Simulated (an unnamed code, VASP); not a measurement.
# CrTe in two plane-wave programs, part 2 of 3

Wanted: the spread between two codes on one cell, functional and k mesh.  The cell comes out of the VASP series on this material, whose earlier steps may have relaxed, scaled or displaced it; both programs get it as it stands.

VASP 6.6.1 and the unnamed code.

So far: Set-up; the unnamed code: relaxation of cell and atoms, PBEsol with D3(BJ).

## Step 3: VASP: relaxation of cell and atoms, PBEsol with D3(BJ)

Level of this step: PBEsol with D3(BJ), spin-polarised from a ferromagnetic start; plane waves and PAW (Te, Cr_pv) (VASP).

The same cell, functional, mesh and smearing now go to VASP, with its own data sets and cutoff.

Lines of VASP's logs that name or quote its potential files are left out.

Contents of INCAR:

```
SYSTEM = CrTe
PREC = Accurate
ENCUT = 450
EDIFF = 1E-06
NELM = 100
ISMEAR = 0
SIGMA = 0.05
LREAL = .FALSE.
ALGO = Normal
GGA = PS
IVDW = 12
NBANDS = 30
ISPIN = 2
MAGMOM = 0 0 3 3
LASPH = .TRUE.
LMAXMIX = 4
LORBIT = 11
LWAVE = .FALSE.
LCHARG = .FALSE.
KPAR = 8
IBRION = 2
NSW = 50
ISIF = 3
EDIFFG = -0.006
```

Contents of POSCAR:

```
CrTe
1.0
    3.9553551865      0.0000000000      0.0000000000
   -1.9776775933      3.4254380725      0.0000000000
    0.0000000000      0.0000000000      5.7536257428
Te Cr
2 2
Direct
    0.6666666667      0.3333333333      0.7500000000
    0.3333333333      0.6666666667      0.2500000000
    0.0000000000      0.0000000000      0.5000000000
    0.0000000000      0.0000000000      0.0000000000
```

Contents of KPOINTS:

```
Automatic mesh
0
Gamma
10 10 6
0 0 0
```

The projector-augmented-wave data sets are Te and Cr_pv (PBE family, release 64).

Run with:

```
$ mpirun -np 8 vasp_std
```

Numbers of over 12 decimals in the logs are rounded to 6 here.

Output:

```text
[banner, memory and clock lines left out]
running    8 mpi-ranks, on    1 nodes
 distrk:  each k-point on    1 cores,    8 groups
 distr:  one band on    1 cores,    1 groups

 POSCAR found type information on POSCAR TeCr
 POSCAR found :  2 types and       4 ions
|                                                                             |
|           W    W    AA    RRRRR   N    N  II  N    N   GGGG   !!!           |
|           W    W   A  A   R    R  NN   N  II  NN   N  G    G  !!!           |
|           W    W  A    A  R    R  N N  N  II  N N  N  G       !!!           |
|           W WW W  AAAAAA  RRRRR   N  N N  II  N  N N  G  GGG   !            |
|           WW  WW  A    A  R   R   N   NN  II  N   NN  G    G                |
|           W    W  A    A  R    R  N    N  II  N    N   GGGG   !!!           |
|                                                                             |
|     For optimal performance we recommend to set                             |
|       NCORE = 2 up to number-of-cores-per-socket                            |
|     NCORE specifies how many cores store one orbital (NPAR=cpu/NCORE).      |
|     This setting can greatly improve the performance of VASP for DFT.       |
|     The default, NCORE=1 might be grossly inefficient on modern             |
|     multi-core architectures or massively parallel machines. Do your        |
|     Unfortunately you need to use the default for GW and RPA                |
|     calculations (for HF NCORE is supported but not extensively tested      |
|     yet).                                                                   |
|                                                                             |

|                                                                             |
|               ----> ADVICE to this user running VASP <----                  |
|                                                                             |
|     You enforced a specific xc type in the INCAR file but a different       |
|     [... a line on the potential file left out ...]
|     I HOPE YOU KNOW WHAT YOU ARE DOING!                                     |
|                                                                             |

 LDA part: xc-table for (Slater+PW92), standard interpolation
 POSCAR, INCAR and KPOINTS ok, starting setup
 FFT: planning ... GRIDC
 FFT: planning ... GRID_SOFT
 FFT: planning ... GRID
 WAVECAR not read
 entering main loop
       N       E                     dE             d eps       ncg     rms          rms(c)
DAV:   1     0.308947093453E+03    0.30895E+03   -0.16959E+04  7232   0.106E+03
DAV:   2    -0.118930841220E+02   -0.32084E+03   -0.30628E+03  6996   0.324E+02
DAV:   3    -0.279343446081E+02   -0.16041E+02   -0.15700E+02  7998   0.794E+01
DAV:   4    -0.282785240656E+02   -0.34418E+00   -0.34354E+00  7934   0.108E+01
DAV:   5    -0.282916370535E+02   -0.13113E-01   -0.13109E-01  9390   0.206E+00    0.150E+01
DAV:   6    -0.279002943264E+02    0.39134E+00   -0.10818E+01  7422   0.304E+01    0.110E+01
DAV:   7    -0.272580261399E+02    0.64227E+00   -0.29335E+00  7350   0.176E+01    0.506E+00
DAV:   8    -0.272476054886E+02    0.10421E-01   -0.17966E-01  8024   0.214E+00    0.286E+00
DAV:   9    -0.272477395105E+02   -0.13402E-03   -0.29886E-02  8766   0.108E+00    0.976E-01
DAV:  10    -0.272485756297E+02   -0.83612E-03   -0.49450E-03  8296   0.491E-01    0.528E-01
DAV:  11    -0.272483789062E+02    0.19672E-03   -0.16340E-03  8024   0.217E-01    0.109E-01
DAV:  12    -0.272484432040E+02   -0.64298E-04   -0.18739E-04  7886   0.810E-02    0.368E-02
DAV:  13    -0.272484432873E+02   -0.83287E-07   -0.84728E-06  9010   0.213E-02
   1 F= -.29111551E+02 E0= -.29110023E+02  d E =-.291116E+02  mag=     6.1343
 curvature:   0.00 expect dE= 0.000E+00 dE for cont linesearch  0.000E+00
 trial: gam= 0.00000 g(F)=  0.168E-47 g(S)=  0.226E-03 ort = 0.000E+00 (trialstep = 0.100E+01)
 search vector abs. value=  0.226E-03
 bond charge predicted
       N       E                     dE             d eps       ncg     rms          rms(c)
DAV:   1    -0.272474845602E+02    0.95864E-03   -0.63438E-02  7104   0.244E+00    0.626E-01
DAV:   2    -0.272454296706E+02    0.20549E-02   -0.29103E-02  7448   0.168E+00    0.563E-01
DAV:   3    -0.272433355401E+02    0.20941E-02   -0.48709E-03  7378   0.714E-01    0.107E-01
DAV:   4    -0.272432261046E+02    0.10944E-03   -0.45149E-04  7346   0.786E-02    0.709E-02
DAV:   5    -0.272431873812E+02    0.38723E-04   -0.10436E-04  7668   0.793E-02    0.273E-02
DAV:   6    -0.272431854931E+02    0.18881E-05   -0.32575E-06  8244   0.117E-02    0.196E-02
DAV:   7    -0.272431835220E+02    0.19711E-05   -0.15658E-06  4948   0.955E-03    0.908E-03
DAV:   8    -0.272431823051E+02    0.12169E-05   -0.36107E-07  4338   0.477E-03    0.121E-03
DAV:   9    -0.272431822176E+02    0.87422E-07   -0.83870E-08  3918   0.176E-03
   2 F= -.29111617E+02 E0= -.29110082E+02  d E =-.657715E-04  mag=     6.1109
 trial-energy change:   -0.000066  1 .order   -0.000082   -0.000226    0.000063
 step:   0.7150(harm=  0.7831)  dis= 0.00000  next Energy=   -29.111627 (dE=-0.751E-04)
 bond charge predicted
       N       E                     dE             d eps       ncg     rms          rms(c)
DAV:   1    -0.272450618717E+02   -0.18796E-02   -0.51985E-03  7098   0.697E-01    0.180E-01
DAV:   2    -0.272448945295E+02    0.16734E-03   -0.24578E-03  7366   0.485E-01    0.165E-01
DAV:   3    -0.272447169459E+02    0.17758E-03   -0.40665E-04  7384   0.206E-01    0.304E-02
DAV:   4    -0.272447105725E+02    0.63735E-05   -0.37689E-05  7232   0.239E-02    0.208E-02
DAV:   5    -0.272447084756E+02    0.20968E-05   -0.93622E-06  7534   0.232E-02    0.773E-03
DAV:   6    -0.272447085193E+02   -0.43694E-07   -0.23712E-07  3840   0.333E-03
   3 F= -.29111623E+02 E0= -.29110087E+02  d E =-.715717E-04  mag=     6.1176
 curvature:  -0.35 expect dE=-0.124E-05 dE for cont linesearch -0.110E-05
 trial: gam=-0.10167 g(F)=  0.185E-47 g(S)=  0.350E-05 ort = 0.265E-04 (trialstep = 0.943E+00)
 search vector abs. value=  0.448E-06
 reached required accuracy - stopping structural energy minimisation
```

Hardware: 8 MPI ranks of Intel Xeon 6975P-C (Granite Rapids), shared host.

OUTCAR, selected parts (step 3):

```text
ion  position               nearest neighbor table
   1  0.667  0.333  0.750-   3 2.70   4 2.70   3 2.70   4 2.70   3 2.70   4 2.70   2 3.67   2 3.67
                             2 3.67   2 3.67   2 3.67   2 3.67
   2  0.333  0.667  0.250-   3 2.70   4 2.70   3 2.70   4 2.70   3 2.70   4 2.70   1 3.67   1 3.67
                             1 3.67   1 3.67   1 3.67   1 3.67
   3  0.000  0.000  0.500-   1 2.70   2 2.70   1 2.70   2 2.70   1 2.70   2 2.70   4 2.88   4 2.88

  LATTYP: Found a hexagonal cell.
 ALAT       =     3.9553551865
 C/A-ratio  =     1.4546419908

 Subroutine GETGRP returns: Found 24 space group operations
 (whereof 12 operations were pure point group operations)

The static configuration has the point symmetry D_3d.
 The point group associated with its full space group is D_6h.

 Found     56 irreducible k-points:

   k-points           NKPTS =     56   k-points in BZ     NKDIM =     56   number of bands    NBANDS=     30

   dimension x,y,z NGX =    28 NGY =   28 NGZ =   40
   dimension x,y,z NGXF=    56 NGYF=   56 NGZF=   80

   ENCUT  =  450.0 eV  33.07 Ry    5.75 a.u.   6.84  6.84  9.95*2*pi/ulx,y,z

   NELECT =      36.0000    total number of electrons

 k-points in reciprocal lattice and weights: Automatic mesh
   0.00000000  0.00000000  0.00000000       0.002
   0.10000000  0.00000000  0.00000000       0.010
   0.20000000  0.00000000  0.00000000       0.010
   0.30000000 -0.00000000  0.00000000       0.010
   0.40000000 -0.00000000  0.00000000       0.010
   0.50000000 -0.00000000  0.00000000       0.005
   0.10000000  0.10000000  0.00000000       0.010
   0.20000000  0.10000000  0.00000000       0.020
   0.30000000  0.10000000  0.00000000       0.020
[...]
0.40000000  0.20000000  0.50000000       0.010
   0.30000000  0.30000000  0.50000000       0.010

 Edisp (eV)   -1.86844

 average (electrostatic) potential at core
       1 -85.2331       2 -85.2331       3 -66.2839       4 -66.2839

 E-fermi :   9.8857

 spin component 1
 k-point     1 :       0.0000    0.0000    0.0000
  band No.  band energies     occupation
    ...
     16       7.8199      1.00000
     17       8.6415      1.00000
     18       8.6415      1.00000
     19       8.9230      1.00000
     20       8.9230      1.00000
     21      10.0218      0.00006
     22      10.4671      0.00000
     23      11.9482      0.00000
     24      12.2011      0.00000
     25      12.2011      0.00000
    ...

 k-point     2 :       0.1000    0.0000    0.0000
  band No.  band energies     occupation
    ...
     16       7.8709      1.00000
     17       8.4485      1.00000
     18       8.7373      1.00000
     19       8.8431      1.00000
     20       8.9210      1.00000
     21      10.3738      0.00000
     22      10.4322      0.00000
     23      11.2778      0.00000
     24      12.0662      0.00000
     25      12.9343      0.00000
    ...

 k-point     3 :       0.2000    0.0000    0.0000
  band No.  band energies     occupation
    ...
     16       8.0112      1.00000
     17       8.3133      1.00000
     18       8.7341      1.00000
     19       8.7521      1.00000
     20       8.9161      1.00000
     21      10.2286      0.00000
     22      10.5903      0.00000
     23      10.9630      0.00000
     24      12.0102      0.00000
     25      13.2189      0.00000
    ...

 k-point     4 :       0.3000   -0.0000    0.0000
  band No.  band energies     occupation
    ...
     17       8.2744      1.00000
     18       8.5138      1.00000
     19       8.6826      1.00000
     20       8.9112      1.00000
     21       9.7767      0.99897
     22      10.0610      0.00000
     23      11.2226      0.00000
     24      12.1893      0.00000
     25      13.2089      0.00000
     26      14.4760      0.00000
    ...

 k-point     5 :       0.4000   -0.0000    0.0000
  band No.  band energies     occupation
    ...
     18       8.3689      1.00000
     19       8.6316      1.00000
     20       8.9095      1.00000
     21       9.1475      1.00000
     22       9.8311      0.93878
     23      11.2151      0.00000
     24      12.4020      0.00000
     25      13.2187      0.00000
     26      13.9236      0.00000
     27      14.3391      0.00000
    ...

 k-point     6 :       0.5000   -0.0000    0.0000
  band No.  band energies     occupation
    ...
     18       8.4374      1.00000
     19       8.6022      1.00000
     20       8.8458      1.00000
     21       8.9100      1.00000
     22       9.7919      0.99601
     23      11.1946      0.00000
     24      12.4885      0.00000
     25      13.2668      0.00000
     26      13.6307      0.00000
     27      14.1328      0.00000
    ...

 Edisp (eV)   -1.86691

  Total      -0.00500    -0.00500    -0.01550     0.00000     0.00000     0.00000
  in kB      -0.10290    -0.10290    -0.31928     0.00000     0.00000     0.00000
  external pressure =       -0.18 kB  Pullay stress =        0.00 kB

  energy-cutoff  :      450.00
  volume of cell :       77.80
      direct lattice vectors                 reciprocal lattice vectors
     3.953054882  0.000000000  0.000000000     0.252968914  0.146051671  0.000000000
    -1.976527441  3.423445950 -0.000000000    -0.000000000  0.292103341  0.000000000
    -0.000000000 -0.000000000  5.748743485    -0.000000000  0.000000000  0.173951056

 POSITION                                       TOTAL-FORCE (eV/Angst)
 -----------------------------------------------------------------------------------
      1.97653      1.14115      4.31156        -0.000000     -0.000000      0.000000
     -0.00000      2.28230      1.43719         0.000000      0.000000     -0.000000
     -0.00000     -0.00000      2.87437         0.000000     -0.000000      0.000000
      0.00000      0.00000      0.00000        -0.000000     -0.000000      0.000000
 -----------------------------------------------------------------------------------
    total drift:                               -0.000000      0.000000      0.000000

  FREE ENERGIE OF THE ION-ELECTRON SYSTEM (eV)
  ---------------------------------------------------
  free  energy   TOTEN  =       -29.1116230211 eV

  energy  without entropy=      -29.1085503114  energy(sigma->0) =      -29.11008667

 reached required accuracy - stopping structural energy minimisation

 total charge
# of ion       s       p       d       tot
------------------------------------------
    1        1.344   2.056   0.086   3.486
    2        1.344   2.056   0.086   3.486
    3        0.260   6.232   4.278  10.769
    4        0.260   6.232   4.278  10.769
--------------------------------------------------
tot          3.206  16.576   8.728  28.511

 magnetization (x)
# of ion       s       p       d       tot
------------------------------------------
    1       -0.002  -0.106   0.024  -0.083
    2       -0.002  -0.106   0.024  -0.083
    3        0.035   0.035   2.837   2.907
    4        0.035   0.035   2.837   2.907
--------------------------------------------------
tot          0.067  -0.142   5.723   5.648

[... 6 further parts left out ...]
```

CONTCAR:

```
CrTe
   1.00000000000000
     3.9530548819543019    0.0000000000000336    0.0000000000000000
    -1.9765274410270928    3.4234459503269670   -0.0000000000000000
    -0.0000000000000000   -0.0000000000000000    5.7487434845101850
  Te              Cr
     2     2
Direct
     0.6666666667000030    0.3333333332999970    0.7500000000000000
     0.3333333332999970    0.6666666667000030    0.2500000000000000
     0.0000000000000000    0.0000000000000000    0.5000000000000000
     0.0000000000000000    0.0000000000000000    0.0000000000000000
```

The magnetic state follows from one typed start and may not be the lowest.

## Step 4: Comparison

Known differences besides the PAW data sets themselves: both relaxations stop at a tolerance, which leaves soft axes loose, and VASP keeps its plane-wave basis; the data sets hold 60 valence electrons in the unnamed code (default PAW (the set named soft_2) files) and 36 in VASP; the cutoff is 420 eV in the unnamed code and 450 eV in VASP; the unnamed code makes its cores anew for this functional, VASP keeps those of its PBE data sets; the unnamed code adds a Pulay correction to the stress that steers its cell, VASP none; site moments are counted in spheres of each program's own size. Total energies have different zeros and are not compared.

Compared:

```tsv
quantity	unnamed code	VASP	difference
volume (Å³)	77.95	77.80	+0.20 %
edge a after relaxation, in the typed setting (Å)	3.955	3.953	+0.06 %
edge c after relaxation, in the typed setting (Å)	5.754	5.749	+0.09 %
total moment (μB)	6.13	6.12	+0.02
moment on Cr4 (μB)	2.85	2.91	-0.05
moment on Cr3 (μB)	2.85	2.91	-0.05
moment on Te2 (μB)	-0.06	-0.08	+0.02
moment on Te1 (μB)	-0.06	-0.08	+0.02
```

The walks stopped with 0.04 GPa left in the unnamed code and -0.02 GPa in VASP; each walk ends within a tolerance, so the volume difference is uncertain by about these residues over the bulk modulus, most in soft cells.

## Step 5: unnamed code: relaxation of cell and atoms, PBEsol, DFT+U

The relaxed volume is the usual yardstick between codes: its relative difference is about their pressure difference at one cell divided by the bulk modulus. The cell compared in this pair holds 93.79 Å³, against 77.95 Å³ for the pair before.

The cell comes out of the VASP series on this material, whose earlier steps may have relaxed, scaled or displaced it; both programs get it as it stands.

Contents of input.yaml:

```yaml
crystal:
  lattice:
    - [4.1194593189, 0.0, 0.0]
    - [-2.0597296595, 3.56755642, 0.0]
    - [0.0, 0.0, 6.3820365715]
  atoms:
    - { symbol: Te, position: [0.6666666667, 0.3333333333, 0.75] }
    - { symbol: Te, position: [0.3333333333, 0.6666666667, 0.25] }
    - { symbol: Cr, position: [0.0, 0.0, 0.5], spin: 3.0 }
    - { symbol: Cr, position: [0.0, 0.0, 0.0], spin: 3.0 }
hamiltonian:
  xc: pbesol
  pseudopotentials: { kind: paw }
  hubbard: { sites: [{ species: Cr, l: d, u_eff: 3.7 }] }
magnetization:
  spin_polarized: true
kpoints:
  mp_grid: { grid: [10, 10, 6] }
scf:
  occupations: { method: gaussian, width: 0.05 }
relax:
  f_tol: 0.01
  max_steps: 60
  cell: { stress_tol: 0.05 }
output:
  forces: true
  stress: true
```

Run with:

```
$ dft run input.yaml --threads 4 --pin off --max-ram 9216MiB --backend cpu --events-out ev --progress --plain --runs-dir out
```

Output:

```text
Te: projections on atomic orbitals take those of the free atom [Kr] 4d10 5s2 5p4, of charge +0.00 (hamiltonian.pseudopotentials.projection_atoms); the dataset's partial waves leave at most 7.8e-6 of an orbital's norm unspanned inside its sphere
[...]
cell:  # Å, volume = 95.4388 Å³
    - [4.170771, 2.922696522961174e-11, 0.0]
    - [-2.085385, 3.611994, 0.0]
    - [0.0, 0.0, 6.335222]
  atoms:
    - { symbol: Te, position: [0.666667, 0.333333, 0.750000] }
    - { symbol: Te, position: [0.333333, 0.666667, 0.250000] }
    - { symbol: Cr, position: [0, 0, 0.500000] }
    - { symbol: Cr, position: [0, 0, 0.0] }
[key lines of the parts left out:]
SCF converged after 7 iterations
Magnetization: 8.0002 μB (34.0001 up, 25.9999 down)
Free energy (F): -20498.369856 eV
Fermi energy:    10.896418 eV
P = ⅓ Tr σ = 0.0064 GPa (0.064 kbar)
```

It took 43 s on 4 threads of Arm Neoverse V1, shared host; peak memory 0.79 GiB; 2.7 min of CPU time.

(Part 2 of 3 ends here.)

[Lines on the potential files, build, host, timing and source positions are cut from VASP's logs without a mark.]

[Logs are printed without paths, hosts, clocks, repeated set-up lines and the standing remarks that a program may print on its own settings, such as how far it seeks lower states.]

[Hosts, paths, dates, database ids (printed as entryN), source tags and the programs' standing remarks are cut or masked in the printed files.]
